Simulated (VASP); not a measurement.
# Cu2IBr in VASP: single point with PBE

Aim: the single point of Cu2IBr with PBE.

Everything below comes from runs of VASP 6.6.1. Logs are shortened: lines on timing, memory, paths and dates and some standing lists are left out, and cuts for length are marked.

## Step 1: The cell of the first run

The cell holds a slab with vacuum, 4 atoms: a = 4.077 Å, b = 4.077 Å, c = 31.180 Å, α = 90.00°, β = 90.00°, γ = 60.00°.

## Step 2: Single point, PBE

Input file INCAR:

```
SYSTEM = Cu2IBr
ALGO     = Normal         ! electronic algorithm
DIPOL    = 0.5 0.5 0.318
EDIFF    = 1E-7           ! SCF threshold, eV
ENCUT    = 520            ! plane-wave cutoff, eV
GGA      = PE             ! functional
IDIPOL   = 3            
ISIF     = 2              ! what is computed and relaxed
ISMEAR   = 0              ! smearing method
LASPH    = .True.         ! aspherical terms in the spheres
LCHARG   = .True.         ! write CHGCAR
LDIPOL   = .True.       
LELF     = .True.         ! ELF
LREAL    = .False.        ! projectors in reciprocal space
LVACPOTAV= .True.       
LVHAR    = .True.       
LWAVE    = .False.        ! write WAVECAR
NBANDS   = 26             ! bands
NELM     = 60             ! most SCF steps
PREC     = Accurate       ! precision mode
SIGMA    = 0.01           ! smearing width, eV
```

Input file KPOINTS:

```
k-points
0
Gamma
  8 8 1
  0 0 0
```

Input file POSCAR:

```
Cu2IBr
1.0
    4.0768107592      0.0000000029      0.0000000000
    2.0384053771      3.5306216854      0.0000000000
    0.0000000000      0.0000000000     31.1797237111
I Br Cu
1 1 2
Direct
    0.3333333333      0.3333333333      0.2569454138
    0.0000000000      0.0000000000      0.3760035841
    0.3333333333      0.3333333333      0.3403049585
    0.0000000000      0.0000000000      0.2974480572
```

Potentials or basis: VASP PAW PBE potentials, release 64 (I, Br, Cu).

The run is started by

```bash
> cat potpaw_PBE.64/I/POTCAR potpaw_PBE.64/Br/POTCAR potpaw_PBE.64/Cu/POTCAR > POTCAR
> mpirun -np 1 vasp_std > vasp.out
```

OUTCAR:

```text
SYSTEM = Cu2IBr
   EDIFF = 1E-7
   ENCUT = 520
   GGA = PE
   ISIF = 2
   ISMEAR = 0
   LASPH = .True.
   LREAL = .False.
   NELM = 60
   PREC = Accurate

 ion  position               nearest neighbor table
   1  0.333  0.333  0.257-   3 2.60   4 2.67   4 2.67   4 2.67
   2  0.000  0.000  0.376-   4 2.45   3 2.60   3 2.60   3 2.60
   3  0.333  0.333  0.340-   1 2.60   2 2.60   2 2.60   2 2.60   4 2.71   4 2.71   4 2.71
   4  0.000  0.000  0.297-   2 2.45   1 2.67   1 2.67   1 2.67   3 2.71   3 2.71   3 2.71

  LATTYP: Found a hexagonal cell.
 ALAT       =     4.0768107593
 C/A-ratio  =     7.6480674606

  Lattice vectors:

 A1 = (  -2.0384053771,  -3.5306216854,   0.0000000000)
 A2 = (   4.0768107592,   0.0000000029,   0.0000000000)
 A3 = (   0.0000000000,   0.0000000000,  31.1797237111)

Analysis of symmetry for initial positions (statically):
=====================================================================
 Subroutine PRICEL returns:
 Original cell was already a primitive cell.

 Routine SETGRP: Setting up the symmetry group for a
 hexagonal supercell.

 Subroutine GETGRP returns: Found  6 space group operations
 (whereof  6 operations were pure point group operations)
 out of a pool of 24 trial point group operations.

The static configuration has the point symmetry C_3v.

Analysis of symmetry for dynamics (positions and initial velocities):
=====================================================================
 Subroutine PRICEL returns:
 Original cell was already a primitive cell.

 Routine SETGRP: Setting up the symmetry group for a
 hexagonal supercell.

 Subroutine GETGRP returns: Found  6 space group operations
 (whereof  6 operations were pure point group operations)
 out of a pool of 24 trial point group operations.

The dynamic configuration has the point symmetry C_3v.

 Subroutine INISYM returns: Found  6 space group operations
 (whereof  6 operations are pure point group operations),
 and found     1 'primitive' translations

----------------------------------------------------------------------------------------

                                     Primitive cell

  volume of cell :     448.7909

  direct lattice vectors                    reciprocal lattice vectors
     4.076810759  0.000000003  0.000000000     0.245289777 -0.141618118  0.000000000
     2.038405377  3.530621685  0.000000000    -0.000000000  0.283236237  0.000000000
     0.000000000  0.000000000 31.179723711     0.000000000  0.000000000  0.032072125

  length of vectors
     4.076810759  4.076810759 31.179723711     0.283236237  0.283236237  0.032072125

  position of ions in fractional coordinates (direct lattice)
     0.333333333  0.333333333  0.256945414
     0.000000000  0.000000000  0.376003584
     0.333333333  0.333333333  0.340304958
     0.000000000  0.000000000  0.297448057

  ion indices of the primitive-cell ions
   primitive index   ion index
                 1           1
                 2           2
                 3           3
                 4           4

----------------------------------------------------------------------------------------

 KPOINTS: k-points

Automatic generation of k-mesh.
 Grid dimensions read from file:
 generate k-points for:    8    8    1

 Generating k-lattice:

  Cartesian coordinates                     Fractional coordinates (reciprocal lattice)
     0.030661222 -0.017702265  0.000000000     0.125000000  0.000000000  0.000000000
    -0.000000000  0.035404530  0.000000000     0.000000000  0.125000000  0.000000000
     0.000000000  0.000000000  0.032072125     0.000000000  0.000000000  1.000000000

  Length of vectors
     0.035404530  0.035404530  0.032072125

  Shift w.r.t. Gamma in fractional coordinates (k-lattice)
     0.000000000  0.000000000  0.000000000

 Subroutine IBZKPT returns following result:
 ===========================================

 Found     10 irreducible k-points:

 Following reciprocal coordinates:
            Coordinates               Weight
  0.000000  0.000000  0.000000      1.000000
  0.125000  0.000000  0.000000      6.000000
  0.250000  0.000000  0.000000      6.000000
  0.375000  0.000000  0.000000      6.000000
  0.500000  0.000000  0.000000      3.000000
  0.250000  0.125000  0.000000      6.000000
  0.375000  0.125000  0.000000     12.000000
  0.500000  0.125000  0.000000     12.000000
  0.500000  0.250000  0.000000      6.000000
 -0.375000  0.250000  0.000000      6.000000
   k-points           NKPTS =     10   k-points in BZ     NKDIM =     10   number of bands    NBANDS=     26
   number of dos      NEDOS =    301   number of ions     NIONS =      4
   total plane-waves  NPLWV = 216000
   dimension x,y,z NGX =    30 NGY =   30 NGZ =  240
   dimension x,y,z NGXF=    60 NGYF=   60 NGZF=  480
   ions per type =               1   1   2
   NGX,Y,Z   is equivalent  to a cutoff of  12.23, 12.23, 12.80 a.u.
   NGXF,Y,Z  is equivalent  to a cutoff of  24.47, 24.47, 25.59 a.u.
 SYSTEM =  Cu2IBr
   PREC   = accura    normal or accurate (medium, high low for compatibility)
   ISTART =      0    job   : 0-new  1-cont  2-samecut
   ICHARG =      2    charge: 1-file 2-atom 10-const
   ISPIN  =      1    spin polarized calculation?
   LNONCOLLINEAR =      F non collinear calculations
   LSORBIT =      F    spin-orbit coupling
   LASPH  =      T    aspherical Exc in radial PAW
   ENCUT  =  520.0 eV  38.22 Ry    6.18 a.u.   7.58  7.58 57.97*2*pi/ulx,y,z
   NELM   =     60;   NELMIN=  2; NELMDL= -5     # of ELM steps
   EDIFF  = 0.1E-06   stopping-criterion for ELM
   LREAL  =      F    real-space projection
   EDIFFG = 0.1E-05   stopping-criterion for IOM
   NSW    =      0    number of steps for IOM
   IBRION =     -1    ionic relax: 0-MD 1-quasi-New 2-CG
   NFREE  =      0    steps in history (QN), initial steepest desc. (CG)
   ISIF   =      2    stress and relaxation
   ISYM   =      2    0-nonsym 1-usesym 2-fastsym
   POTIM  = 0.5000    time-step for ionic-motion
   TEBEG  =    0.0;   TEEND  =   0.0 temperature during run
   PSTRESS=    0.0 pullay stress
   NELECT =      36.0000    total number of electrons
   NUPDOWN=      -1.0000    fix difference up-down
   EMIN   =  10.00;   EMAX   =-10.00  energy-range for DOS
   EFERMI =   0.00;   METHOD = LEGACY
   ISMEAR =     0;   SIGMA  =   0.01  broadening in eV -4-tet -1-fermi 0-gaus
   EFERMI_NEDOS =   21; number of points for ismear=-14 and -15
   IALGO  =     38    algorithm
   IMIX   =      4    mixing-type and parameters
     AMIX     =   0.40;   BMIX     =  1.00
     AMIX_MAG =   1.60;   BMIX_MAG =  1.00
  volume/ion in A,a.u.               =     112.20       757.15
  Fermi-wavevector in a.u.,A,eV,Ry     =   0.706037  1.334217  6.782351  0.498489
  Thomas-Fermi vector in A             =   1.791710
   LORBIT       =      0    0 simple, 1 ext, 2 COOP (PROOUT), +10 PAW based schemes
   GGA     = PE    functional components
   LHFCALC =     F    Hartree Fock is set to
   AEXX    =    0.0000 exact exchange contribution
   IVDW    =     0    specifies the selected vdW correction
   LEPSILON=     F    determine dielectric tensor
   LRPA    =     F    only Hartree local field effects (RPA)
 non-spin polarized calculation
 Gauss-broadening in eV      SIGMA  =   0.01
  energy-cutoff  :      520.00
  volume of cell :      448.79
 maximum number of plane-waves:     12145
   NGX = 15   NGY = 15   NGZ =115

 number of electron      36.0000002 magnetization

 dipolmoment           0.000000      0.000000      0.025946 electrons x Angstroem

 Free energy of the ion-electron system (eV)
  ---------------------------------------------------
  ext. energy  EPLUGINS =         0.00000000
  ---------------------------------------------------
  free energy    TOTEN  =       -11.43941244 eV

  energy without entropy =      -11.43941244  energy(sigma->0) =      -11.43941244

 E-fermi :  -2.9543     XC(G=0):  -2.3377

 val. band max:       -3.0340533972   @ k =   0.0000   0.0000   0.0000
 cond. band min:      -1.4373072116   @ k =   0.0000   0.0000   0.0000
 fundamental gap:      1.5967461857
 Fermi energy:        -2.9542998097

 k-point     1 :       0.0000    0.0000    0.0000
  band No.  band energies     occupation
      1     -18.6284      2.00000
      2     -16.4551      2.00000
      3      -8.4399      2.00000
      4      -7.1864      2.00000
      5      -6.6313      2.00000
      6      -6.6313      2.00000
[... 18 lines left out ...]
     25       2.3868      0.00000
     26       2.8786      0.00000

 k-point     2 :       0.1250    0.0000    0.0000
  band No.  band energies     occupation
      1     -18.5938      2.00000
      2     -16.3861      2.00000
      3      -8.3738      2.00000
      4      -7.1987      2.00000
      5      -6.7796      2.00000
      6      -6.6387      2.00000
[... 18 lines left out ...]
     25       2.5023      0.00000
     26       2.7505      0.00000

 k-point     3 :       0.2500    0.0000    0.0000
  band No.  band energies     occupation
      1     -18.5082      2.00000
      2     -16.2093      2.00000
      3      -8.2559      2.00000
      4      -7.4437      2.00000
      5      -6.9663      2.00000
      6      -6.7175      2.00000
[... 18 lines left out ...]
     25       2.9917      0.00000
     26       3.0611      0.00000

 k-point     4 :       0.3750    0.0000    0.0000
  band No.  band energies     occupation
      1     -18.4195      2.00000
      2     -16.0153      2.00000
      3      -8.2787      2.00000
      4      -7.9344      2.00000
      5      -7.1088      2.00000
      6      -6.7646      2.00000
[... 18 lines left out ...]
     25       3.4391      0.00000
     26       3.6282      0.00000
[... 90 lines left out ...]
      1     -18.3821      2.00000
      2     -15.9305      2.00000
      3      -8.2525      2.00000
      4      -8.0624      2.00000
      5      -7.0861      2.00000
      6      -6.9112      2.00000
[... 18 lines left out ...]
     25       4.0180      0.00000
     26       4.3187      0.00000

 k-point     9 :       0.5000    0.2500    0.0000
  band No.  band energies     occupation
      1     -18.3825      2.00000
      2     -15.9322      2.00000
      3      -8.1620      2.00000
      4      -7.8834      2.00000
      5      -7.1426      2.00000
      6      -7.0202      2.00000
[... 18 lines left out ...]
     25       4.0126      0.00000
     26       4.1828      0.00000

 k-point    10 :      -0.3750    0.2500    0.0000
  band No.  band energies     occupation
      1     -18.3558      2.00000
      2     -15.8703      2.00000
      3      -8.0764      2.00000
      4      -7.9823      2.00000
      5      -7.2497      2.00000
      6      -7.0909      2.00000
[... 18 lines left out ...]
     25       4.3614      0.00000
     26       4.5267      0.00000

------------------------ aborting loop because EDIFF is reached ----------------------------------------

 vacuum level on the upper side and lower side of the slab       (xc-potential included)         0.007        -0.220

  FORCE on cell =-STRESS in cart. coord.  units (eV):
  Direction    XX          YY          ZZ          XY          YZ          ZX
  --------------------------------------------------------------------------------------
  -------------------------------------------------------------------------------------
  Total        0.0334822      0.0334822      0.0442181      0.0000000     -0.0000000      0.0000000
  in kB        0.1195309      0.1195309      0.1578581      0.0000000     -0.0000000      0.0000000
  external PRESSURE =       0.1323067 kB  Pullay stress =       0.0000000 kB

 VOLUME and BASIS-vectors are now :
 -----------------------------------------------------------------------------
  energy-cutoff  :      520.00
  volume of cell :      448.79
      direct lattice vectors                 reciprocal lattice vectors
     4.076810759  0.000000003  0.000000000     0.245289777 -0.141618118  0.000000000
     2.038405377  3.530621685  0.000000000    -0.000000000  0.283236237  0.000000000
     0.000000000  0.000000000 31.179723711     0.000000000  0.000000000  0.032072125

 POSITION                                       TOTAL-FORCE (eV/Angst)
 -----------------------------------------------------------------------------------
      2.03841      1.17687      8.01149        -0.000000     -0.000000      0.000344
      0.00000      0.00000     11.72369        -0.000000     -0.000000      0.015797
      2.03841      1.17687     10.61061         0.000000      0.000000      0.018507
      0.00000      0.00000      9.27435        -0.000000      0.000000     -0.034647
 -----------------------------------------------------------------------------------
    total drift:                                0.000001      0.000000      0.000654

  FREE ENERGIE OF THE ION-ELECTRON SYSTEM (eV)
  ---------------------------------------------------
  free  energy   TOTEN  =       -11.4394124437 eV

  energy  without entropy=      -11.4394124437  energy(sigma->0) =      -11.43941244

 vacuum level on the upper side and lower side of the slab         2.056         1.730
```

Run time: 4.2 min. Hardware: 1 thread of Intel Xeon Platinum 8488C (Sapphire Rapids), shared host; peak memory 0.56 GiB.

Results:

```yaml
Free_energy: -11.4394 eV
Largest_force: 0.035 eV/Å
Band_gap_on_the_k_mesh: 1.60 eV
Ionisation_potential_of_the_upper_face: 5.09 eV
```

Forces on the atoms (eV/Å):
```
I    0.000  0.000  0.000
Br   0.000  0.000  0.016
Cu   0.000  0.000  0.019
Cu   0.000  0.000 -0.035
```

Caveat: spin-orbit coupling is left out, which moves the levels of the heavy elements.
